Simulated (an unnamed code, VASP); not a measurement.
# Cross-check of Cs2Se between VASP and the unnamed code, part 2 of 2

Wanted: the spread between two codes on one cell, functional and k mesh. The cell is taken from a series of VASP runs on this material, whose earlier steps may have relaxed, scaled or displaced it; both programs get it as it stands.

VASP 6.6.1 and the unnamed code.

So far. Step 2 (VASP: single point, LDA): The run ends at a pressure of -0.65 GPa, with forces up to 0.0031 eV/Å. Step 3 (unnamed code: single point, LDA): The run ends at a pressure of -0.71 GPa, with forces up to 0.014 eV/Å.

### 6. VASP: band structure, LDA, spin-orbit coupling

Level of this step: LDA, spin-orbit coupling; plane waves and PAW (Cs_sv, Se) (VASP).

The same cell, functional (in two slightly different forms), mesh and smearing now go to VASP, with its own data sets and cutoff.

Input file INCAR:

```
SYSTEM = Cs2Se
PREC = Accurate
ENCUT = 400
EDIFF = 1E-06
NELM = 100
ISMEAR = 0
SIGMA = 0.02
LREAL = .FALSE.
ALGO = Normal
GGA = CA
LNONCOLLINEAR = .TRUE.
MAGMOM = 0 0 0 0 0 0 0 0 0
NBANDS = 36
GGA_COMPAT = .FALSE.
LASPH = .TRUE.
LSORBIT = .TRUE.
LORBIT = 11
LWAVE = .FALSE.
LCHARG = .FALSE.
KPAR = 4
ISIF = 2
```

Input file POSCAR:

```
Cs2Se
1.0
    5.5050069140      0.0000000000      0.0000000000
   -2.7525034570      4.7674758360      0.0000000000
    0.0000000000      0.0000000000      6.6264140000
Cs Se
2 1
Direct
    0.6666666670      0.3333333330      0.7857068537
    0.3333333330      0.6666666670      0.2142931463
    0.0000000000      0.0000000000      0.0000000000
```

Input file KPOINTS:

```
Automatic mesh
0
Gamma
6 6 4
0 0 0
```

Input file KPOINTS_OPT:

```
Line mode
16
Line-mode
Reciprocal
  0.00000000   0.00000000   0.00000000 GAMMA
  0.50000000   0.00000000   0.00000000 M

  0.50000000   0.00000000   0.00000000 M
  0.33333333   0.33333333   0.00000000 K

  0.33333333   0.33333333   0.00000000 K
  0.00000000   0.00000000   0.00000000 GAMMA

  0.00000000   0.00000000   0.00000000 GAMMA
  0.00000000   0.00000000   0.50000000 A

  0.00000000   0.00000000   0.50000000 A
  0.50000000   0.00000000   0.50000000 L

  0.50000000   0.00000000   0.50000000 L
  0.33333333   0.33333333   0.50000000 H

  0.33333333   0.33333333   0.50000000 H
  0.00000000   0.00000000   0.50000000 A

  0.50000000   0.00000000   0.50000000 L
  0.50000000   0.00000000   0.00000000 M

  0.33333333   0.33333333   0.00000000 K
  0.33333333   0.33333333   0.50000000 H
```

The projector-augmented-wave data sets are Cs_sv and Se (LDA family, release 64).

On the command line:

```console
$ mpirun -np 4 vasp_ncl
```

Numbers of over 12 decimals in the logs are rounded to 6 here.

The log of the run:

```text
[... set-up lines as in an earlier step ...]
 entering main loop
       N       E                     dE             d eps       ncg     rms          rms(c)
DAV:   1     0.151079325332E+03    0.15108E+03   -0.76297E+03  1728   0.856E+02
DAV:   2     0.584510112571E+01   -0.14523E+03   -0.13870E+03  2316   0.177E+02
DAV:   3    -0.110544614347E+02   -0.16900E+02   -0.16839E+02  2216   0.661E+01
DAV:   4    -0.113455057615E+02   -0.29104E+00   -0.29080E+00  2084   0.104E+01
[...]
DAV:  14    -0.941703026357E+01   -0.13830E-04   -0.46580E-05  1908   0.346E-02    0.774E-03
DAV:  15    -0.941703141847E+01   -0.11549E-05   -0.14244E-05  2208   0.152E-02    0.524E-03
DAV:  16    -0.941703047503E+01    0.94345E-06   -0.12764E-06  1532   0.651E-03
   1 F= -.94170305E+01 E0= -.94170305E+01  d E =-.762262E-31  mag=    -0.0000    -0.0000     0.0000
 Start KPOINTS_OPT (optional k-point list driver)
k-point batch [1-24\144]
       N       E                     dE             ncg
DAV:   1    -0.124742543339E+04   -0.76823E+04     1728
DAV:   2    -0.459812947854E+04   -0.33507E+04     2284
DAV:   3    -0.500643396672E+04   -0.40830E+03     2188
DAV:   4    -0.501412762841E+04   -0.76937E+01     2120
DAV:   5    -0.501424383721E+04   -0.11621E+00     2152
DAV:   6    -0.501424739016E+04   -0.35530E-02     2132
DAV:   7    -0.501424754698E+04   -0.15682E-03     2104
DAV:   8    -0.501424755502E+04   -0.80362E-05     1748
DAV:   9    -0.501424755540E+04   -0.37846E-06     1444
[...]
k-point batch [121-144\144]
       N       E                     dE             ncg
DAV:   1    -0.134982104839E+04   -0.13096E+05     1728
DAV:   2    -0.461469279413E+04   -0.32649E+04     2280
DAV:   3    -0.499712448897E+04   -0.38243E+03     2176
DAV:   4    -0.500402785089E+04   -0.69034E+01     2056
DAV:   5    -0.500413762227E+04   -0.10977E+00     2168
DAV:   6    -0.500414121780E+04   -0.35955E-02     2160
DAV:   7    -0.500414138435E+04   -0.16655E-03     2148
DAV:   8    -0.500414139320E+04   -0.88510E-05     1760
DAV:   9    -0.500414139362E+04   -0.42161E-06     1524
```

OUTCAR, selected parts (step 6):

```text
  Total       -0.8962277     -0.8962277     -0.3718401     -0.0000000     -0.0000000      0.0000000
  in kB       -8.2566526     -8.2566526     -3.4256407     -0.0000000     -0.0000000      0.0000000
  external PRESSURE =      -6.6463153 kB  Pullay stress =       0.0000000 kB

 POSITION                                       TOTAL-FORCE (eV/Angst)
 -----------------------------------------------------------------------------------
      2.75250      1.58916      5.20642         0.000000     -0.000000     -0.003431
     -0.00000      3.17832      1.42000        -0.000000      0.000000      0.003431
      0.00000      0.00000      0.00000         0.000000      0.000000      0.000000
 -----------------------------------------------------------------------------------
    total drift:                               -0.000000      0.000000     -0.000000

  FREE ENERGIE OF THE ION-ELECTRON SYSTEM (eV)
  ---------------------------------------------------
  free  energy   TOTEN  =        -9.4170304750 eV

  energy  without entropy=       -9.4170304750  energy(sigma->0) =       -9.41703048

 magnetization (x)
# of ion       s       p       d       tot
------------------------------------------
    1        0.000  -0.000   0.000  -0.000
    2        0.000  -0.000   0.000  -0.000
    3        0.000   0.000   0.000   0.000
--------------------------------------------------
tot          0.000  -0.000   0.000  -0.000

 magnetization (y)
# of ion       s       p       d       tot
------------------------------------------
    1        0.000   0.000   0.000   0.000
    2        0.000   0.000   0.000   0.000
    3        0.000   0.000  -0.000  -0.000
--------------------------------------------------
tot          0.000   0.000  -0.000   0.000

 magnetization (z)
# of ion       s       p       d       tot
------------------------------------------
    1        0.000   0.000   0.000   0.000
    2        0.000   0.000   0.000   0.000
    3        0.000   0.000  -0.000  -0.000
--------------------------------------------------
tot          0.000   0.000  -0.000  -0.000

[... 1 part as in an earlier step ...]

[... 2 further parts left out ...]
[key lines of the parts left out:]
E-fermi :   0.1761
```

The run ends at a pressure of -0.66 GPa, with forces up to 0.0034 eV/Å.

### 7. Comparison

What differs besides the data sets and the points named for the pairs above, as far as they apply: spin-orbit coupling enters by fully relativistic files in the unnamed code and inside the spheres in VASP; the data sets hold 34 valence electrons in the unnamed code (fully relativistic PAW (standard-fr) files) and 24 in VASP. Total energies have different zeros and are not compared.

Both answers:

| quantity | unnamed code | VASP | difference |
| --- | --- | --- | --- |
| pressure (GPa) | -0.71 | -0.66 | -0.05 |
| gap over the path points (eV) | 1.029 | 1.034 | -0.005 |

Levels at points of the path, from each program's valence-band top (eV; 8 filled, then empty):

| k (reciprocal lattice) | unnamed code | VASP |
| --- | --- | --- |
| 0.000 0.000 0.000 | -7.66 -7.66 -0.72 -0.72 -0.48 -0.48 -0.36 -0.36 1.03 1.03 3.69 3.69 4.20 4.20 | -7.68 -7.68 -0.72 -0.72 -0.48 -0.48 -0.37 -0.37 1.03 1.03 3.70 3.70 4.18 4.18 |
| 0.133 0.000 0.000 | -7.64 -7.64 -0.70 -0.70 -0.46 -0.46 -0.36 -0.36 1.34 1.34 3.30 3.30 4.11 4.11 | -7.65 -7.65 -0.70 -0.70 -0.47 -0.47 -0.37 -0.37 1.35 1.35 3.29 3.29 4.10 4.10 |
| 0.300 0.000 0.000 | -7.60 -7.60 -0.72 -0.72 -0.32 -0.32 -0.18 -0.18 2.09 2.09 2.82 2.82 3.40 3.40 | -7.61 -7.61 -0.72 -0.72 -0.32 -0.32 -0.18 -0.18 2.09 2.09 2.81 2.81 3.40 3.40 |
| 0.467 0.000 0.000 | -7.59 -7.59 -0.68 -0.68 -0.21 -0.21 -0.01 -0.01 2.55 2.55 2.71 2.71 2.90 2.90 | -7.60 -7.60 -0.68 -0.68 -0.21 -0.21 -0.01 -0.01 2.55 2.55 2.71 2.71 2.89 2.89 |
| 0.500 0.000 0.000 | -7.59 -7.59 -0.68 -0.68 -0.21 -0.21 0.00 0.00 2.56 2.56 2.75 2.75 2.85 2.85 | -7.60 -7.60 -0.68 -0.68 -0.21 -0.21 0.00 0.00 2.55 2.55 2.75 2.75 2.84 2.84 |
| 0.467 0.067 0.000 | -7.60 -7.60 -0.66 -0.66 -0.21 -0.21 0.00 0.00 2.56 2.56 2.73 2.73 2.84 2.84 | -7.61 -7.61 -0.66 -0.66 -0.21 -0.21 0.00 0.00 2.55 2.55 2.73 2.73 2.83 2.83 |
| 0.411 0.178 0.000 | -7.61 -7.61 -0.55 -0.55 -0.23 -0.23 -0.02 -0.02 2.55 2.55 2.65 2.65 2.79 2.79 | -7.62 -7.62 -0.54 -0.54 -0.23 -0.23 -0.02 -0.02 2.55 2.55 2.64 2.64 2.78 2.78 |
| 0.356 0.289 0.000 | -7.63 -7.63 -0.43 -0.43 -0.24 -0.24 -0.04 -0.04 2.55 2.55 2.59 2.59 2.71 2.71 | -7.64 -7.64 -0.42 -0.42 -0.24 -0.24 -0.04 -0.04 2.55 2.55 2.58 2.58 2.70 2.70 |
| 0.289 0.289 0.000 | -7.63 -7.63 -0.45 -0.45 -0.26 -0.26 -0.04 -0.04 2.53 2.53 2.61 2.61 2.76 2.76 | -7.64 -7.64 -0.45 -0.45 -0.26 -0.26 -0.04 -0.04 2.52 2.52 2.60 2.60 2.75 2.75 |
| 0.178 0.178 0.000 | -7.60 -7.60 -0.66 -0.66 -0.39 -0.39 -0.15 -0.15 2.11 2.11 2.82 2.82 3.30 3.30 | -7.61 -7.61 -0.66 -0.66 -0.39 -0.39 -0.15 -0.15 2.12 2.12 2.81 2.81 3.29 3.29 |

At this near-relaxed geometry the largest component of a force difference is 17 meV/Å. Among the levels compared at these points, filled levels agree within 17 meV and empty ones within 20 meV.

### 8. The unnamed code: band structure, LDA

The same path points are solved in both programs, so levels can be compared one by one. The cell compared in this pair holds 174.78 Å³, against 173.91 Å³ for the pair before.

The cell is taken from a series of VASP runs on this material, whose earlier steps may have relaxed, scaled or displaced it; both programs get it as it stands.

Input file input.yaml:

```yaml
crystal:
  lattice:
    - [5.505006914, 0.0, 0.0]
    - [-2.752503457, 4.7913132152, 0.0]
    - [0.0, 0.0, 6.626414]
  atoms:
    - { symbol: Cs, position: [0.6668831287, 0.3337662564, 0.7863376537] }
    - { symbol: Cs, position: [0.3331168713, 0.6662337436, 0.2136623463] }
    - { symbol: Se, position: [0.0, 0.0, 0.0] }
hamiltonian:
  xc: lda
  pseudopotentials: { kind: paw }
kpoints:
  mp_grid: { grid: [6, 6, 4] }
  band_path:
    path:
      - [0.0, 0.0, 0.0]
      - [-0.266, 0.133, 0.0]
      - [-0.57634, 0.28817, 0.0]
      - [-0.63201, 0.266, 0.0]
      - [-0.555, 0.11084, 0.0]
      - [-0.5, 0.0, 0.0]
      - [-0.5, 0.0, 0.23333]
      - [-0.5, 0.0, 0.46667]
      - [-0.544, 0.08867, 0.5]
      - [-0.62101, 0.24384, 0.5]
      - [-0.62068, 0.31034, 0.5]
      - [-0.31034, 0.15517, 0.5]
      - [0.0, 0.0, 0.5]
      - [0.0, 0.0, 0.33333]
      - [0.0, 0.0, 0.1]
      - [0.0, -0.06667, 0.0]
      - [0.0, -0.3, 0.0]
      - [0.0, -0.5, 0.0]
      - [-0.134, -0.433, 0.0]
      - [-0.29032, -0.35484, 0.0]
      - [-0.33499, -0.33251, 0.1]
      - [-0.33499, -0.33251, 0.33333]
      - [-0.33499, -0.33251, 0.5]
      - [-0.17866, -0.41067, 0.5]
      - [-0.02233, -0.48883, 0.5]
      - [0.0, -0.5, 0.36667]
      - [0.0, -0.5, 0.13333]
      - [0.0, -0.03333, 0.5]
      - [0.0, -0.26667, 0.5]
      - [0.0, -0.5, 0.5]
    npoints: 1
scf:
  occupations: { method: gaussian, width: 0.02 }
  n_extra_bands: 7
output:
  forces: true
  stress: true
  eigenvalues: true
```

On the command line:

```console
$ dft run input.yaml --threads 2 --pin off --max-ram 4608MiB --backend cpu --events-out ev --progress --plain --runs-dir out
```

The log of the run:

```text
[...]
Crystal: 3 atoms, lattice volume = 174.780 Å³
Basis set: ecut = 420 eV, 3407 PW (Γ)
Bands: 24, of which v1, the nominal top of the filled ones, is band 17 counted from 1 (16 counted from 0)
Symmetry: 4 space group operations
[...]
k-points: 47 of 144
[...]
k-point 0: bands = [... 13 lower, -5.3294, 2.2631, 2.3917, 2.3984, 3.8876, 6.5432, 7.0563, 7.0696, ... 3 higher]
  k-point 1: bands = [... 13 lower, -5.3459, 2.1559, 2.3747, 2.3814, 4.4064, 6.6578, 6.7454, 6.7680, ... 3 higher]
  k-point 2: bands = [... 13 lower, -5.3669, 2.0727, 2.3582, 2.3648, 5.4653, 5.8839, 6.5285, 6.5534, ... 3 higher]
  k-point 46: bands = [... 13 lower, -5.1607, 2.3007, 2.5994, 2.7545, 5.5567, 5.8205, 6.0465, 7.2315, ... 3 higher]
[key lines of the parts left out:]
SCF converged after 7 iterations
Free energy (F): -16395.939092 eV
Fermi energy:    3.359492 eV
P = ⅓ Tr σ = -0.7478 GPa (-7.478 kbar)
```

It took 7.6 s on 2 threads of Arm Neoverse V2, shared host; peak memory 0.48 GiB; 15 s of CPU time.

### 9. VASP: band structure, LDA

The same cell, functional (in two slightly different forms), mesh and smearing now go to VASP, with its own data sets and cutoff.

Input file INCAR:

```
SYSTEM = Cs2Se
PREC = Accurate
ENCUT = 400
EDIFF = 1E-06
NELM = 100
ISMEAR = 0
SIGMA = 0.02
LREAL = .FALSE.
ALGO = Normal
GGA = CA
NBANDS = 25
LORBIT = 11
LWAVE = .FALSE.
LCHARG = .FALSE.
KPAR = 4
ISIF = 2
```

Input file POSCAR:

```
Cs2Se
1.0
    5.5050069140      0.0000000000      0.0000000000
   -2.7525034570      4.7913132152      0.0000000000
    0.0000000000      0.0000000000      6.6264140000
Cs Se
2 1
Direct
    0.6668831287      0.3337662564      0.7863376537
    0.3331168713      0.6662337436      0.2136623463
    0.0000000000      0.0000000000      0.0000000000
```

KPOINTS is that of step 6.

Input file KPOINTS_OPT:

```
Line mode
16
Line-mode
Reciprocal
  0.00000000   0.00000000   0.00000000 GAMMA
 -0.66501242   0.33250621   0.00000000 X

 -0.66501242   0.33250621   0.00000000 X
 -0.50000000   0.00000000   0.00000000 S

 -0.50000000   0.00000000   0.00000000 S
 -0.50000000   0.00000000   0.50000000 R

 -0.50000000   0.00000000   0.50000000 R
 -0.66501242   0.33250621   0.50000000 A

 -0.66501242   0.33250621   0.50000000 A
  0.00000000   0.00000000   0.50000000 Z

  0.00000000   0.00000000   0.50000000 Z
  0.00000000   0.00000000   0.00000000 GAMMA

  0.00000000   0.00000000   0.00000000 GAMMA
  0.00000000  -0.50000000   0.00000000 Y

  0.00000000  -0.50000000   0.00000000 Y
 -0.33498758  -0.33250621   0.00000000 X1

 -0.33498758  -0.33250621   0.00000000 X1
 -0.33498758  -0.33250621   0.50000000 A1

 -0.33498758  -0.33250621   0.50000000 A1
  0.00000000  -0.50000000   0.50000000 T

  0.00000000  -0.50000000   0.50000000 T
  0.00000000  -0.50000000   0.00000000 Y

  0.00000000   0.00000000   0.50000000 Z
  0.00000000  -0.50000000   0.50000000 T
```

On the command line:

```console
$ mpirun -np 4 vasp_std
```

The log of the run:

```text
[... set-up lines as in an earlier step ...]
 entering main loop
       N       E                     dE             d eps       ncg     rms          rms(c)
DAV:   1     0.127759269882E+03    0.12776E+03   -0.76722E+03  2350   0.618E+02
DAV:   2     0.198033984689E+01   -0.12578E+03   -0.12008E+03  3048   0.134E+02
DAV:   3    -0.108600042640E+02   -0.12840E+02   -0.12799E+02  3082   0.451E+01
DAV:   4    -0.110230360533E+02   -0.16303E+00   -0.16299E+00  2810   0.600E+00
[...]
DAV:  13    -0.908965479562E+01   -0.31551E-05   -0.16937E-04  2860   0.441E-02    0.127E-02
DAV:  14    -0.908965346073E+01    0.13349E-05   -0.68812E-06  2891   0.107E-02    0.558E-03
DAV:  15    -0.908965278737E+01    0.67336E-06   -0.81291E-06  2960   0.724E-03
   1 F= -.90896528E+01 E0= -.90896528E+01  d E =-.790125E-25
 Start KPOINTS_OPT (optional k-point list driver)
k-point batch [1-47\192]
       N       E                     dE             ncg
DAV:   1    -0.353999859698E+04   -0.23365E+05     2350
DAV:   2    -0.920986603708E+04   -0.56699E+04     2970
DAV:   3    -0.980323805337E+04   -0.59337E+03     3075
DAV:   4    -0.981109439138E+04   -0.78563E+01     2755
DAV:   5    -0.981116317588E+04   -0.68785E-01     3153
DAV:   6    -0.981116398848E+04   -0.81260E-03     2851
DAV:   7    -0.981116400115E+04   -0.12665E-04     3021
DAV:   8    -0.981116400135E+04   -0.20357E-06     2331
[...]
k-point batch [189-192\192]
       N       E                     dE             ncg
DAV:   1     0.189791145193E+05   -0.24622E+04      200
DAV:   2     0.184972242551E+05   -0.48189E+03      240
DAV:   3     0.184451691161E+05   -0.52055E+02      248
DAV:   4     0.184444606238E+05   -0.70849E+00      256
DAV:   5     0.184444545225E+05   -0.61013E-02      270
DAV:   6     0.184444544544E+05   -0.68033E-04      256
DAV:   7     0.184444544534E+05   -0.10546E-05      262
DAV:   8     0.184444544534E+05   -0.17943E-07      208
```

From OUTCAR (step 9):

```text
  Total       -0.9193285     -0.9775990     -0.3724278      0.0000000     -0.0084838      0.0000000
  in kB       -8.4273362     -8.9614925     -3.4139856      0.0000000     -0.0777698      0.0000000
  external PRESSURE =      -6.9342714 kB  Pullay stress =       0.0000000 kB

 POSITION                                       TOTAL-FORCE (eV/Angst)
 -----------------------------------------------------------------------------------
      2.75250      1.59918      5.21060         0.000000      0.001337      0.003860
     -0.00000      3.19213      1.41582         0.000000     -0.001337     -0.003860
      0.00000      0.00000      0.00000         0.000000      0.000000      0.000000
 -----------------------------------------------------------------------------------
    total drift:                               -0.000000     -0.000000     -0.000000

  FREE ENERGIE OF THE ION-ELECTRON SYSTEM (eV)
  ---------------------------------------------------
  free  energy   TOTEN  =        -9.0896527874 eV

  energy  without entropy=       -9.0896527874  energy(sigma->0) =       -9.08965279

[... 3 further parts left out ...]
[key lines of the parts left out:]
E-fermi :   0.1100
```

The run ends at a pressure of -0.69 GPa, with forces up to 0.0041 eV/Å.

### 10. Comparison

Compared:

| quantity | unnamed code | VASP | difference |
| --- | --- | --- | --- |
| pressure (GPa) | -0.75 | -0.69 | -0.05 |
| gap over the path points (eV) | 1.056 | 1.064 | -0.007 |

Levels at points of the path, from each program's valence-band top (eV; 4 filled, then empty):

| k (reciprocal lattice) | unnamed code | VASP |
| --- | --- | --- |
| 0.000 0.000 0.000 | -8.16 -0.57 -0.44 -0.43 1.06 3.71 4.22 | -8.16 -0.57 -0.44 -0.43 1.06 3.73 4.21 |
| -0.266 0.133 0.000 | -8.04 -0.58 -0.43 -0.26 1.80 3.01 3.68 | -8.04 -0.58 -0.43 -0.26 1.81 3.01 3.67 |
| -0.576 0.288 0.000 | -8.04 -0.35 -0.25 -0.04 2.56 2.63 2.79 | -8.04 -0.35 -0.25 -0.04 2.56 2.62 2.78 |
| -0.632 0.266 0.000 | -8.05 -0.34 -0.23 -0.05 2.59 2.61 2.76 | -8.04 -0.34 -0.22 -0.05 2.58 2.60 2.75 |
| -0.555 0.111 0.000 | -8.04 -0.55 -0.17 -0.01 2.58 2.73 2.87 | -8.03 -0.55 -0.17 -0.01 2.58 2.73 2.86 |
| -0.500 0.000 0.000 | -8.03 -0.61 -0.16 0.00 2.58 2.78 2.89 | -8.03 -0.61 -0.17 0.00 2.58 2.78 2.88 |
| -0.500 0.000 0.233 | -8.00 -0.61 -0.16 -0.03 2.71 2.88 3.20 | -7.99 -0.61 -0.16 -0.03 2.71 2.87 3.19 |
| -0.500 0.000 0.467 | -7.95 -0.62 -0.15 -0.06 2.75 3.21 3.72 | -7.95 -0.62 -0.15 -0.06 2.75 3.20 3.71 |
| -0.544 0.089 0.500 | -7.96 -0.59 -0.17 -0.07 2.81 3.23 3.78 | -7.95 -0.59 -0.17 -0.07 2.81 3.23 3.77 |
| -0.621 0.244 0.500 | -7.98 -0.41 -0.26 -0.15 3.09 3.30 3.73 | -7.97 -0.41 -0.26 -0.15 3.09 3.30 3.73 |

At this near-relaxed geometry the largest component of a force difference is 16 meV/Å. Among the levels compared at these points, filled levels agree within 8 meV and empty ones within 25 meV.

### 11. What came out

```
difference in gap on the k mesh (single point, LDA)                               : -0.0072 eV
r.m.s. force difference (single point, LDA)                                       : 8.0 meV/Å
difference in gap over the path points (band structure, LDA, spin-orbit coupling) : -0.0052 eV
r.m.s. force difference (band structure, LDA, spin-orbit coupling)                : 8.2 meV/Å
difference in gap over the path points (band structure, LDA)                      : -0.0074 eV
r.m.s. force difference (band structure, LDA)                                     : 7.7 meV/Å
```

The r.m.s. force difference is 8.2 meV/Å (band structure, LDA, spin-orbit coupling), within the 12 meV/Å picked in this series as the mark of a large difference. 2 further runs of this series are not shown here. Such differences can come from data sets, numerical settings and the points named under the comparisons, not from the functional's error against experiment.

[Lines on the potential files, build, host, timing and source positions are cut from VASP's logs without a mark.]

[Logs are printed without paths, hosts, clocks, repeated set-up lines and the standing remarks that a program may print on its own settings, such as how far it seeks lower states.]

[Hosts, paths, dates, database ids (printed as entryN), source tags and the programs' standing remarks are cut or masked in the printed files.]
